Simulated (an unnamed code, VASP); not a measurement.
# Cross-check of As between VASP and the unnamed code, part 2 of 2

Wanted: the spread between two codes on one cell, functional and k mesh. The cell is taken from a series of runs on this material, whose earlier steps may have relaxed, scaled, displaced or heated it; both programs get it as it stands.

VASP 6.6.1 and the unnamed code.

So far: The starting structure; VASP: zone-centre phonons, PBEsol.

## Step 3: unnamed code: zone-centre phonons, PBEsol

Level of this step: the unnamed code beside VASP: Kohn-Sham DFT, plane waves, PBEsol (unnamed code).

The unnamed code runs on its default PAW (the set named soft_2) files.

The same cell, functional, mesh and smearing now go to the unnamed code, which takes its cutoff from its data sets.

The input, input.yaml:

```yaml
crystal:
  lattice:
    - [-1.8674432887, 2.7195348187, 2.0355824433]
    - [1.8674432887, -2.7195348187, 2.0355824433]
    - [1.8674432887, 2.7195348187, -2.0355824433]
  atoms:
    - { symbol: As, position: [0.2032208947, 0.4532208947, 0.75] }
    - { symbol: As, position: [0.7967791053, 0.5467791053, 0.25] }
kpoints:
  mp_grid: { grid: [14, 14, 14] }
hamiltonian:
  xc: pbesol
scf:
  occupations: { method: methfessel_paxton, width: 0.15 }
output:
  eigenvalues: true
phonons:
  method: dfpt
```

Started as:

```
dft run input.yaml --threads 4 --pin off --max-ram 7168MiB --backend cpu --events-out ev --progress --plain --runs-dir out
```

Numbers of over 12 decimals in the logs are rounded to 6 here.

Output:

```text
zone centre: on kpoints.mp_grid the ground state, and the responses unless they are solved on pairs of k-points, stand on 428 of the mesh's 2744 k-points, reduced under 4 symmetry operations, with k and −k counted as one. Each operation leaves every solved displacement unchanged or reverses it
Engine: dft, aarch64-unknown-linux-gnu
Pseudopotentials: kind: paw
Pseudopotential: As, paw, valence charge 15, recommended cutoff 420 eV (normal), As.paw
Functional definition: PBEsol
  exchange = pbesol_x
  correlation = pbesol_c
Crystal: 2 atoms, lattice volume = 41.351 Å³
Basis set: ecut = 420 eV, 813 PW (Γ), exchange–correlation on 60×60×60 points (8 copies of the dense FFT grid, shifted against one another)
Bands: 19, of which v1, the nominal top of the filled ones, is band 15 counted from 1 (14 counted from 0)
Symmetry: 8 space group operations
k-points: 428 of 2744 (irreducible under 4 space group operations, time reversal used)
Non-local potential: As, projectors of the file, l = 0: 2, l = 1: 2, l = 2: 3, l = 3: 1
PAW form: soft (Blöchl's): semilocal exchange-correlation on the pseudo side does not see the compensation charge
PAW frozen core: As, regenerated for the run's functional, and the local potential with it (the file was generated under x = pbe(κ = 0.804, μ = 0.219515), c = pbe(β = 0.066725))
PAW one-centre angular grid: As, 590 points (default); XC on 64 Gauss nodes
Initial density: superposition of atomic densities (neutral atoms: chi_scale 0, normalization atom), corrected by the library's trained network
Initial wavefunctions: pseudopotential atomic-orbital guess
Functional: x = pbesol(κ = 0.804, μ = 0.123457), c = pbesol(β = 0.046)
SCF iter   1: F=—  HF=-9626.028017 eV  |F-HF|=—  |Δ(HF+E_count)|=         —  Δρ=2.02e-3  dr2=1.30e-3  ethr=1.77e-3  ⟨swp⟩=5.1  Hψ=36964  notcnv=0
preconditioner: auto → Kerker (q_TF=auto, 2.586 Å⁻¹)  [metal: Δε(μ)=0.015 eV  Ē_g=10.322 eV  σ=0.150 eV  W_gap=0.09  n_scr=14 (ndim 8)  ℏωp=18.3 eV  f_vac=0.002  D(μ)=0.12/eV (n_scr^D=0)]
SCF iter   2: F=—  HF=-9626.027211 eV  |F-HF|=—  |Δ(HF+E_count)|=   8.06e-4  S|Δr|=    0.00e0  Δρ=1.22e-3  dr2=4.96e-4  ethr=4.34e-6  ⟨swp⟩=2.0  Hψ=16361  notcnv=0
SCF iter   3: F=—  HF=-9626.027206 eV  |F-HF|=—  |Δ(HF+E_count)|=   5.82e-6  S|Δr|=    0.00e0  Δρ=4.95e-4  dr2=1.04e-4  ethr=1.65e-6  ⟨swp⟩=2.1  Hψ=9771  notcnv=0
SCF iter   4: F=—  HF=-9626.027202 eV  |F-HF|=—  |Δ(HF+E_count)|=   3.68e-6  S|Δr|=    0.00e0  Δρ=9.52e-5  dr2=4.40e-6  ethr=3.46e-7  ⟨swp⟩=2.0  Hψ=10272  notcnv=0
SCF iter   5: F=—  HF=-9626.027203 eV  |F-HF|=—  |Δ(HF+E_count)|=   1.08e-6  S|Δr|=    0.00e0  Δρ=2.33e-5  dr2=1.76e-7  ethr=1.47e-8  ⟨swp⟩=2.0  Hψ=14555  notcnv=0
SCF iter   6: F=—  HF=-9626.027202 eV  |F-HF|=—  |Δ(HF+E_count)|=   4.35e-7  S|Δr|=    0.00e0  Δρ=7.52e-6  dr2=2.18e-8  ethr=5.87e-10  ⟨swp⟩=2.0  Hψ=14558  notcnv=0
SCF iter   7: F=—  HF=-9626.027202 eV  |F-HF|=—  |Δ(HF+E_count)|=  1.91e-10  S|Δr|=    0.00e0  Δρ=1.70e-6  dr2=1.21e-9  ethr=7.26e-11  ⟨swp⟩=2.0  Hψ=14554  notcnv=0
SCF iter   8: F=—  HF=-9626.027202 eV  |F-HF|=—  |Δ(HF+E_count)|=  3.26e-10  S|Δr|=    0.00e0  Δρ=3.97e-7  dr2=7.18e-11  ethr=4.04e-12  ⟨swp⟩=2.0  Hψ=10424  notcnv=0
SCF iter   9: F=-9626.027202 eV  HF=-9626.027202 eV  |F-HF|=1.82e-12  |Δ(HF+E_count)|=  9.09e-12  S|Δr|=    0.00e0  Δρ=9.23e-8  dr2=3.72e-12  ethr=1.00e-12  ⟨swp⟩=5.1  Hψ=35512  notcnv=0
SCF 1 converged in 9 iterations: F = -9626.027202 eV  dr2 = 3.72e-12
  greatest PAW one-centre occupation: 0.999 electrons in one spin orbital (limit 2), on the As atom at site 1 (counted from 0), in its partial waves of l = 2
DFPT response loops at Γ: preconditioner auto → Kerker (q_TF=auto, 2.586 Å⁻¹) (partly filled bands, converged f_vac=0.000); β = 1.00, the filter's whole step (`scf.mixing.beta` (0.50) is not read by the response loops under this deck's `scf.mixing.preconditioner`; to damp them name `kerker` or `kerker_dos`, under which they read `scf.mixing.beta`, and type it under 1.00, their step now; both keys bind the ground state too); Broyden in place of MSR1
SCF converged after 9 iterations
Stability not checked: this state was not tested for a lower state beside it, because cold or Methfessel-Paxton smearing, or corrected tetrahedra, fill the levels in a way that the test cannot read (fill_not_monotonic; see scf.lower_state_search)
Free energy (F): -9626.027202 eV
Harris-Foulkes:  -9626.027202 eV  (|F-HF|=1.82e-12)
Internal energy: -9626.027599 eV  (E = F + TS)
E sigma→0 (E₀):  -9626.027302 eV
Entropy (-TS):   0.000397 eV (0.198 meV/atom)
Fermi energy:    11.155078 eV
Step filling:    the computed levels leave a gap of 0.0022 eV = 0.0 smearing widths at the electron count; against every level under it full and every level over it empty, smearing changes F+E_penalty+E_count by +0.118 meV and its σ→0 estimate by +0.019 meV
--- Per-component energies (eV) ---
  E_band       = -453.496546
  E_kinetic    = 205.482277
  E_local      = -3232.426183  (includes V_loc(G=0)·N_el)
  E_nonlocal   = -1336.727068
  E_hartree    = 1802.565048
  E_xc         = -157.676343
  E_vxc        = -158.786377  (∫ρ·V_xc dr)
  E_paw        = -3584.929201  (= ΣΔE_a)
  E_vpaw       = 463.830660  (= ΣTr[D̂ρ^β])
  E_aug_tail   = 0.000012  (compensation charges beyond the density's cutoff)
  E_ewald      = -3324.248999
  E_core_change = 1.932857  (= ΣΔE_core)
  E_smearing   = 0.000397  (= −TS)
  E_closure    = 0.000000  (closes the sum)
  Σ components = -9626.027202   (vs F -9626.027202, Δ=0.00e0)
--- Band table (eV; the first three rows and the last of 428) ---
  k-point 0: bands = [... 11 lower, 5.7048, 8.7863, 9.1458, 9.2055, 13.5415, 13.9512, 14.7446, 17.4484]
  k-point 1: bands = [... 11 lower, 5.4014, 8.7694, 9.1027, 9.3273, 13.5040, 13.9909, 14.4542, 17.1938]
  k-point 2: bands = [... 11 lower, 4.6376, 8.7293, 8.9688, 9.6123, 13.3302, 13.7882, 13.9174, 16.8011]
  k-point 427: bands = [... 11 lower, 2.2934, 4.2166, 6.7474, 7.0095, 12.5700, 16.9877, 18.3505, 19.0244]
--- Phonons (Γ-DFPT): 3 representative perturbations + reference, on 428 of 2744 k-points (Σ response iterations 9) ---
  k mesh reduced under 4 symmetry operations, with k and −k counted as one. Each operation leaves every solved displacement unchanged or reverses it
  ASR residual: 2.304e-5 → 0.000e0 eV/Å²; symmetrization residual: 2.723e-12 eV/Å²
  ASR residual per site (eV/Å²): 2.30e-5 2.30e-5
  Γ frequencies (cm⁻¹): 0.00 0.00 0.00 55.81 181.70 234.76
  non-analytic LO–TO correction: not included (Born effective charges unavailable; polar crystals: no LO–TO splitting at Γ)
```

The job ended after 36 s (4 threads of Arm Neoverse V1, shared host; peak memory 1.2 GiB).

The column dr2 measures how far the density is from self-consistency, as an energy; F and HF (Harris–Foulkes) agree once it is small.

## Step 4: Side by side

Known differences besides the potentials themselves: VASP's data sets are picked here by the valence electrons of the unnamed code's; the cutoff is 420 eV in the unnamed code and 600 eV in VASP; the unnamed code makes its cores anew for this functional, VASP keeps those of its PBE data sets. Total energies have different zeros and are not compared.

The two programs side by side:

```
             quantity  unnamed  VASP  difference
optical mode 1 (cm⁻¹)    55.8   59.0     -5.46 %
optical mode 2 (cm⁻¹)   181.7  181.5     +0.12 %
optical mode 3 (cm⁻¹)   234.8  235.2     -0.19 %
```

Modes are paired by rising frequency, not by their patterns, so a pair may set unlike modes beside each other; they are those without the splitting of longitudinal modes.

## Step 5: What came out

```json
{
  "r.m.s. difference of the optical zone-centre modes, each program's sorted by frequency (zone-centre phonons, PBEsol)": "1.9 cm⁻¹",
  "difference in optical mode 1 (zone-centre phonons, PBEsol)": "-5.5 %"
}
```

The r.m.s. difference of the optical zone-centre modes, each program's sorted by frequency is 1.9 cm⁻¹ (zone-centre phonons, PBEsol). Among the rows given in per cent, the largest difference of the zone-centre phonons, PBEsol pair is in optical mode 1, -5.5 %. How closely two codes agree says nothing of how well the functional describes the real material.

[Lines on the potential files, build, host, timing and source positions are cut from VASP's logs without a mark.]

[Logs are printed without paths, hosts, clocks, repeated set-up lines and the standing remarks that a program may print on its own settings, such as how far it seeks lower states.]

[Hosts, paths, dates, database ids (printed as entryN), source tags and the programs' standing remarks are cut or masked in the printed files.]

[VASP runs that did not converge can be left out without a line of their own.]
